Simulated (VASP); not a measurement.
# La7Te25 (a cell with a defect) in VASP: single point with PBEsol

Aim: the single point of La7Te25 (a cell with a defect) with PBEsol.

All numbers are computed with VASP 6.6.1; they aren't measurements. Logs are shortened: lines on timing, memory, paths and dates and some standing lists are left out, and cuts for length are marked.

## 1. The cell of the first run

The cell holds a defect, 32 atoms: a = 8.727 Å, b = 8.740 Å, c = 13.337 Å, α = 99.43°, β = 90.00°, γ = 90.00°.

## 2. Single point, PBEsol

INCAR

```
SYSTEM = La7Te25
  PREC = Accurate
  ENCUT = 400
  EDIFF = 1E-6
  ISMEAR = 0
  SIGMA = 0.05
  LREAL = Auto
  LASPH = .TRUE.
  NELM = 200
  ALGO = Normal
  ISIF = 2
  LWAVE = .FALSE.
  LCHARG = .FALSE.
  GGA = PS
  NBANDS = 136
  GGA_COMPAT = .FALSE.
  LMAXMIX = 6
```

KPOINTS

```
Automatic mesh
0
Gamma
  3 3 2
  0 0 0.5
```

POSCAR

```
La7Te25
1.0
    0.0000000000      0.0000000000      8.7266315946
   -8.7400145829      0.0000000000      0.0000000000
    2.1850036457    -13.1565916729      0.0000000000
Te La
25 7
Direct
    0.3750000000      0.0904968300      0.3668232218
    0.3750000000      0.4635096459      0.8540653935
    0.8750000000      0.4649987875      0.8563861839
    0.3750000000      0.9640834554      0.8555500564
    0.8750000000      0.9636505069      0.8567459723
    0.1251501070      0.0368368666      0.1475809694
    0.6248498930      0.0368368666      0.1475809694
    0.1285713264      0.5345636312      0.1383431899
    0.6214286736      0.5345636312      0.1383431899
    0.3750000000      0.2866406975      0.1479705466
    0.8750000000      0.2811571445      0.1387442518
    0.3750000000      0.7874738466      0.1486198255
    0.8750000000      0.7880464161      0.1389695787
    0.1254020570      0.2135219227      0.8540978306
    0.6245979430      0.2135219227      0.8540978306
    0.1242724355      0.7144035568      0.8564083485
    0.6257275645      0.7144035568      0.8564083485
    0.3750000000      0.1479141544      0.5911837292
    0.8750000000      0.1476496635      0.5904048854
    0.3750000000      0.6479125052      0.5905159666
    0.8750000000      0.6445864052      0.5764290598
    0.1313196713      0.3466496715      0.4119825242
    0.6186803287      0.3466496715      0.4119825242
    0.1310818512      0.8590914214      0.4123320880
    0.6189181488      0.8590914214      0.4123320880
    0.8750000000      0.0837768375      0.3351100620
    0.3750000000      0.5835495519      0.3351732172
    0.8750000000      0.5810126822      0.3256571001
    0.1225063797      0.4183153173      0.6623160208
    0.6274936203      0.4183153173      0.6623160208
    0.1225805249      0.9133880473      0.6627645031
    0.6274194751      0.9133880473      0.6627645031
```

Potentials or basis: VASP PAW PBE potentials, release 64 (Te, La).

On the command line:

```console
$ cat potpaw_PBE.64/Te/POTCAR potpaw_PBE.64/La/POTCAR > POTCAR
$ mpirun -np 1 vasp_std > vasp.out
```

OUTCAR:

```text
SYSTEM = La7Te25
   PREC = Accurate
   ENCUT = 400
   EDIFF = 1E-6
   ISMEAR = 0
   LREAL = Auto
   LASPH = .TRUE.
   NELM = 200
   ISIF = 2
   GGA = PS

 ion  position               nearest neighbor table
   1  0.375  0.090  0.367-  18 2.95  24 3.06  25 3.06  22 3.07  23 3.07  12 3.60   6 3.62   7 3.62
                            10 3.62
   2  0.375  0.464  0.854-  14 3.09  15 3.09  16 3.09  17 3.09  29 3.35  30 3.35
   3  0.875  0.465  0.856-  16 3.08  17 3.08  14 3.10  15 3.10  29 3.34  30 3.34
   4  0.375  0.964  0.856-  14 3.08  15 3.08  16 3.09  17 3.09  31 3.36  32 3.36
   5  0.875  0.964  0.857-  16 3.08  17 3.08  14 3.09  15 3.09  31 3.34  32 3.34
   6  0.125  0.037  0.148-  11 3.07  13 3.07  12 3.08  10 3.08  26 3.29   1 3.62
   7  0.625  0.037  0.148-  11 3.07  13 3.07  12 3.08  10 3.08  26 3.29   1 3.62
[... 8 lines left out ...]
  16  0.124  0.714  0.856-   5 3.08   3 3.08   4 3.09   2 3.09  31 3.34  29 3.35
[... 9 lines left out ...]
  26  0.875  0.084  0.335-  22 3.25  23 3.25  24 3.25  25 3.25   6 3.29   7 3.29  19 3.36  13 3.36
                            11 3.36
  27  0.375  0.584  0.335-  22 3.25  23 3.25  24 3.25  25 3.25  12 3.29  10 3.29  20 3.36   9 3.37
                             8 3.37
  28  0.875  0.581  0.326-  21 3.30  11 3.31  13 3.31   9 3.31   8 3.31  22 3.36  23 3.36  24 3.36
                            25 3.36
  29  0.123  0.418  0.662-  20 3.23  19 3.23  18 3.26  21 3.26  22 3.30   3 3.34  16 3.35   2 3.35
                            14 3.35
  30  0.627  0.418  0.662-  20 3.23  19 3.23  18 3.26  21 3.26  23 3.30   3 3.34  17 3.35   2 3.35
                            15 3.35
  31  0.123  0.913  0.663-  20 3.23  19 3.23  18 3.26  21 3.26  24 3.30  16 3.34   5 3.34  14 3.35
                             4 3.36
  32  0.627  0.913  0.663-  20 3.23  19 3.23  18 3.26  21 3.26  25 3.30  17 3.34   5 3.34  15 3.35
                             4 3.36

  LATTYP: Found a simple monoclinic cell.
 ALAT       =     8.7400145829
 B/A-ratio  =     0.9984687682
 C/A-ratio  =     1.5259467295
 COS(beta)  =    -0.1638327179

  Lattice vectors:

 A1 = (  -8.7400145829,   0.0000000000,   0.0000000000)
 A2 = (   0.0000000000,   0.0000000000,  -8.7266315946)
 A3 = (   2.1850036457, -13.1565916729,   0.0000000000)

Analysis of symmetry for initial positions (statically):
=====================================================================
 Subroutine PRICEL returns:
 Original cell was already a primitive cell.

 Routine SETGRP: Setting up the symmetry group for a
 simple monoclinic supercell.

 Subroutine GETGRP returns: Found  2 space group operations
 (whereof  1 operations were pure point group operations)
 out of a pool of  4 trial point group operations.

The static configuration has the point symmetry C_1 .
 The point group associated with its full space group is C_1h.

Analysis of symmetry for dynamics (positions and initial velocities):
=====================================================================
 Subroutine PRICEL returns:
 Original cell was already a primitive cell.

 Routine SETGRP: Setting up the symmetry group for a
 simple monoclinic supercell.

 Subroutine GETGRP returns: Found  2 space group operations
 (whereof  1 operations were pure point group operations)
 out of a pool of  4 trial point group operations.

The dynamic configuration has the point symmetry C_1 .
 The point group associated with its full space group is C_1h.

 Subroutine INISYM returns: Found  2 space group operations
 (whereof  1 operations are pure point group operations),
 and found     1 'primitive' translations

----------------------------------------------------------------------------------------

                                     Primitive cell

  volume of cell :    1003.4649

  direct lattice vectors                    reciprocal lattice vectors
     0.000000000  0.000000000  8.726631595     0.000000000  0.000000000  0.114591752
    -8.740014583  0.000000000  0.000000000    -0.114416285 -0.019001882  0.000000000
     2.185003646-13.156591673  0.000000000     0.000000000 -0.076007527  0.000000000

  length of vectors
     8.726631595  8.740014583 13.336796669     0.114591752  0.115983438  0.076007527

  position of ions in fractional coordinates (direct lattice)
     0.375000000  0.090496830  0.366823222
     0.375000000  0.463509646  0.854065394
     0.875000000  0.464998788  0.856386184
     0.375000000  0.964083455  0.855550056
     0.875000000  0.963650507  0.856745972
     0.125150107  0.036836867  0.147580969
[... 24 lines left out ...]
     0.122580525  0.913388047  0.662764503
     0.627419475  0.913388047  0.662764503

  ion indices of the primitive-cell ions
   primitive index   ion index
                 1           1
                 2           2
                 3           3
                 4           4
                 5           5
                 6           6
[... 24 lines left out ...]
                31          31
                32          32

----------------------------------------------------------------------------------------

 KPOINTS: Automatic mesh

Automatic generation of k-mesh.
 Grid dimensions read from file:
 generate k-points for:    3    3    2

 Generating k-lattice:

  Cartesian coordinates                     Fractional coordinates (reciprocal lattice)
     0.000000000  0.000000000  0.038197251     0.333333333  0.000000000  0.000000000
    -0.038138762 -0.006333961  0.000000000     0.000000000  0.333333333  0.000000000
     0.000000000 -0.038003764  0.000000000     0.000000000  0.000000000  0.500000000

  Length of vectors
     0.038197251  0.038661146  0.038003764

  Shift w.r.t. Gamma in fractional coordinates (k-lattice)
     0.000000000  0.000000000  0.500000000

 Subroutine IBZKPT returns following result:
 ===========================================

 Found      6 irreducible k-points:

 Following reciprocal coordinates:
            Coordinates               Weight
  0.000000  0.000000  0.250000      2.000000
  0.333333  0.000000  0.250000      4.000000
  0.000000  0.333333  0.250000      2.000000
  0.333333  0.333333  0.250000      4.000000
  0.000000 -0.333333  0.250000      2.000000
  0.333333 -0.333333  0.250000      4.000000
   k-points           NKPTS =      6   k-points in BZ     NKDIM =      6   number of bands    NBANDS=    136
   number of dos      NEDOS =    301   number of ions     NIONS =     32
   total plane-waves  NPLWV = 324000
   dimension x,y,z NGX =    60 NGY =   60 NGZ =   90
   dimension x,y,z NGXF=   120 NGYF=  120 NGZF=  180
   ions per type =              25   7
   NGX,Y,Z   is equivalent  to a cutoff of  11.43, 11.41, 11.22 a.u.
   NGXF,Y,Z  is equivalent  to a cutoff of  22.86, 22.83, 22.44 a.u.
 SYSTEM =  La7Te25
   PREC   = accura    normal or accurate (medium, high low for compatibility)
   ISTART =      0    job   : 0-new  1-cont  2-samecut
   ICHARG =      2    charge: 1-file 2-atom 10-const
   ISPIN  =      1    spin polarized calculation?
   LNONCOLLINEAR =      F non collinear calculations
   LSORBIT =      F    spin-orbit coupling
   LASPH  =      T    aspherical Exc in radial PAW
   ENCUT  =  400.0 eV  29.40 Ry    5.42 a.u.  14.23 14.25 21.75*2*pi/ulx,y,z
   NELM   =    200;   NELMIN=  2; NELMDL= -5     # of ELM steps
   EDIFF  = 0.1E-05   stopping-criterion for ELM
   LREAL  =      T    real-space projection
   EDIFFG = 0.1E-04   stopping-criterion for IOM
   NSW    =      0    number of steps for IOM
   IBRION =     -1    ionic relax: 0-MD 1-quasi-New 2-CG
   NFREE  =      0    steps in history (QN), initial steepest desc. (CG)
   ISIF   =      2    stress and relaxation
   ISYM   =      2    0-nonsym 1-usesym 2-fastsym
   POTIM  = 0.5000    time-step for ionic-motion
   TEBEG  =    0.0;   TEEND  =   0.0 temperature during run
   PSTRESS=    0.0 pullay stress
   NELECT =     227.0000    total number of electrons
   NUPDOWN=      -1.0000    fix difference up-down
   EMIN   =  10.00;   EMAX   =-10.00  energy-range for DOS
   EFERMI =   0.00;   METHOD = LEGACY
   ISMEAR =     0;   SIGMA  =   0.05  broadening in eV -4-tet -1-fermi 0-gaus
   EFERMI_NEDOS =   21; number of points for ismear=-14 and -15
   IALGO  =     38    algorithm
   IMIX   =      4    mixing-type and parameters
     AMIX     =   0.40;   BMIX     =  1.00
     AMIX_MAG =   1.60;   BMIX_MAG =  1.00
  volume/ion in A,a.u.               =      31.36       211.62
  Fermi-wavevector in a.u.,A,eV,Ry     =   0.997507  1.885015 13.538078  0.995021
  Thomas-Fermi vector in A             =   2.129668
   LORBIT       =      0    0 simple, 1 ext, 2 COOP (PROOUT), +10 PAW based schemes
   GGA     = PS    functional components
   LHFCALC =     F    Hartree Fock is set to
   AEXX    =    0.0000 exact exchange contribution
   IVDW    =     0    specifies the selected vdW correction
   LEPSILON=     F    determine dielectric tensor
   LRPA    =     F    only Hartree local field effects (RPA)
 non-spin polarized calculation
 Gauss-broadening in eV      SIGMA  =   0.05
  energy-cutoff  :      400.00
  volume of cell :     1003.46
 maximum number of plane-waves:     18238
 NGX is ok and might be reduce to    60
   NGX = 29   NGY = 29   NGZ = 43

 number of electron     226.9999985 magnetization

 Free energy of the ion-electron system (eV)
  ---------------------------------------------------
  ext. energy  EPLUGINS =         0.00000000
  ---------------------------------------------------
  free energy    TOTEN  =      -155.07938827 eV

  energy without entropy =     -155.07227597  energy(sigma->0) =     -155.07583212

 E-fermi :   6.9802     XC(G=0):  -9.7457

 val. band max:        6.8954706381   @ k =   0.0000   0.3333   0.2500
 cond. band min:       7.0160747194   @ k =   0.3333   0.0000   0.2500
 fundamental gap:      0.1206040814
 Fermi energy:         6.9801847347

 k-point     1 :       0.0000    0.0000    0.2500
  band No.  band energies     occupation
      1     -25.6815      2.00000
      2     -25.4465      2.00000
      3     -25.4335      2.00000
      4     -25.4335      2.00000
      5     -25.4211      2.00000
      6     -25.3637      2.00000
[... 757 lines left out ...]
    124       8.8638      0.00000
    125       8.8848      0.00000
 [bands above 125 left out]

------------------------ aborting loop because EDIFF is reached ----------------------------------------

  FORCE on cell =-STRESS in cart. coord.  units (eV):
  Direction    XX          YY          ZZ          XY          YZ          ZX
  --------------------------------------------------------------------------------------
  -------------------------------------------------------------------------------------
  Total       -0.1337061     -2.3485124      0.1753907     -0.0139044      0.0000000      0.0000000
  in kB       -0.2134812     -3.7497408      0.2800367     -0.0222003      0.0000000      0.0000000
  external PRESSURE =      -1.2277284 kB  Pullay stress =       0.0000000 kB

 VOLUME and BASIS-vectors are now :
 -----------------------------------------------------------------------------
  energy-cutoff  :      400.00
  volume of cell :     1003.46
      direct lattice vectors                 reciprocal lattice vectors
     0.000000000  0.000000000  8.726631595     0.000000000  0.000000000  0.114591752
    -8.740014583  0.000000000  0.000000000    -0.114416285 -0.019001882  0.000000000
     2.185003646-13.156591673  0.000000000     0.000000000 -0.076007527  0.000000000

 POSITION                                       TOTAL-FORCE (eV/Angst)
 -----------------------------------------------------------------------------------
      0.01057     -4.82614      3.27249         0.009208      0.009341      0.000000
     -2.18495    -11.23659      3.27249         0.006529      0.005405      0.000000
     -2.19289    -11.26712      7.63580         0.009800     -0.003818      0.000000
     -6.55672    -11.25612      3.27249         0.002175      0.001461      0.000000
     -6.55033    -11.27186      7.63580        -0.004364     -0.002778      0.000000
      0.00051     -1.94166      1.09214        -0.005365     -0.003722      0.000864
[... 24 lines left out ...]
     -6.53488     -8.71972      1.06972        -0.002060     -0.004674      0.002620
     -6.53488     -8.71972      5.47526        -0.002060     -0.004674     -0.002620
 -----------------------------------------------------------------------------------
    total drift:                               -0.003718      0.029349      0.000000

  FREE ENERGIE OF THE ION-ELECTRON SYSTEM (eV)
  ---------------------------------------------------
  free  energy   TOTEN  =      -155.0793882667 eV

  energy  without entropy=     -155.0722759725  energy(sigma->0) =     -155.07583212
```

Run time: 19 min. Hardware: 1 thread of Intel Xeon 6975P-C (Granite Rapids), shared host; peak memory 0.84 GiB.

Results:

| Property | Result |
| --- | --- |
| Free energy | -155.0794 eV |
| Pressure | -0.1 GPa |
| Largest force | 0.013 eV/Å |
| Band gap on the k mesh | zero (an odd number of electrons rules out a gap without spin polarisation) |

Forces on the atoms (eV/Å):
```
Te   0.009  0.009  0.000
Te   0.007  0.005  0.000
Te   0.010 -0.004  0.000
Te   0.002  0.001  0.000
Te  -0.004 -0.003  0.000
Te  -0.005 -0.004  0.001
Te  -0.005 -0.004 -0.001
Te   0.001  0.007  0.000
Te   0.001  0.007  0.000
Te   0.001 -0.002  0.000
Te  -0.009  0.008  0.000
Te   0.002 -0.003  0.000
Te   0.006 -0.001  0.000
Te   0.000  0.006  0.006
Te   0.000  0.006 -0.006
Te   0.004 -0.002  0.003
Te   0.004 -0.002 -0.003
Te   0.000 -0.009  0.000
Te   0.005  0.004  0.000
Te   0.002  0.000  0.000
Te  -0.005  0.009  0.000
Te  -0.009 -0.004  0.004
Te  -0.009 -0.004 -0.004
Te  -0.005 -0.007 -0.001
Te  -0.005 -0.007  0.001
La  -0.002  0.007  0.000
La   0.003  0.007  0.000
La   0.004 -0.004  0.000
La   0.002 -0.002  0.002
La   0.002 -0.002 -0.002
La  -0.002 -0.005  0.003
La  -0.002 -0.005 -0.003
```

Levels at points of the mesh, in eV from the Fermi level:
| k point | band 111 | band 112 | band 113 | band 114 | band 115 | band 116 |
| --- | --- | --- | --- | --- | --- | --- |
| (0.00, 0.00, 0.25) | -0.68 | -0.68 | -0.66 | -0.66 | -0.62 | -0.58 |

Caveat: the PAW data sets were made with another functional, which shifts forces and pressure a little; spin-orbit coupling is left out, which moves the levels of the heavy elements; an odd number of electrons without spin polarisation forces a metal; a magnetic or distorted state may lie lower.

The gap in the log of VASP goes by the Fermi energy; the results here count the filled bands.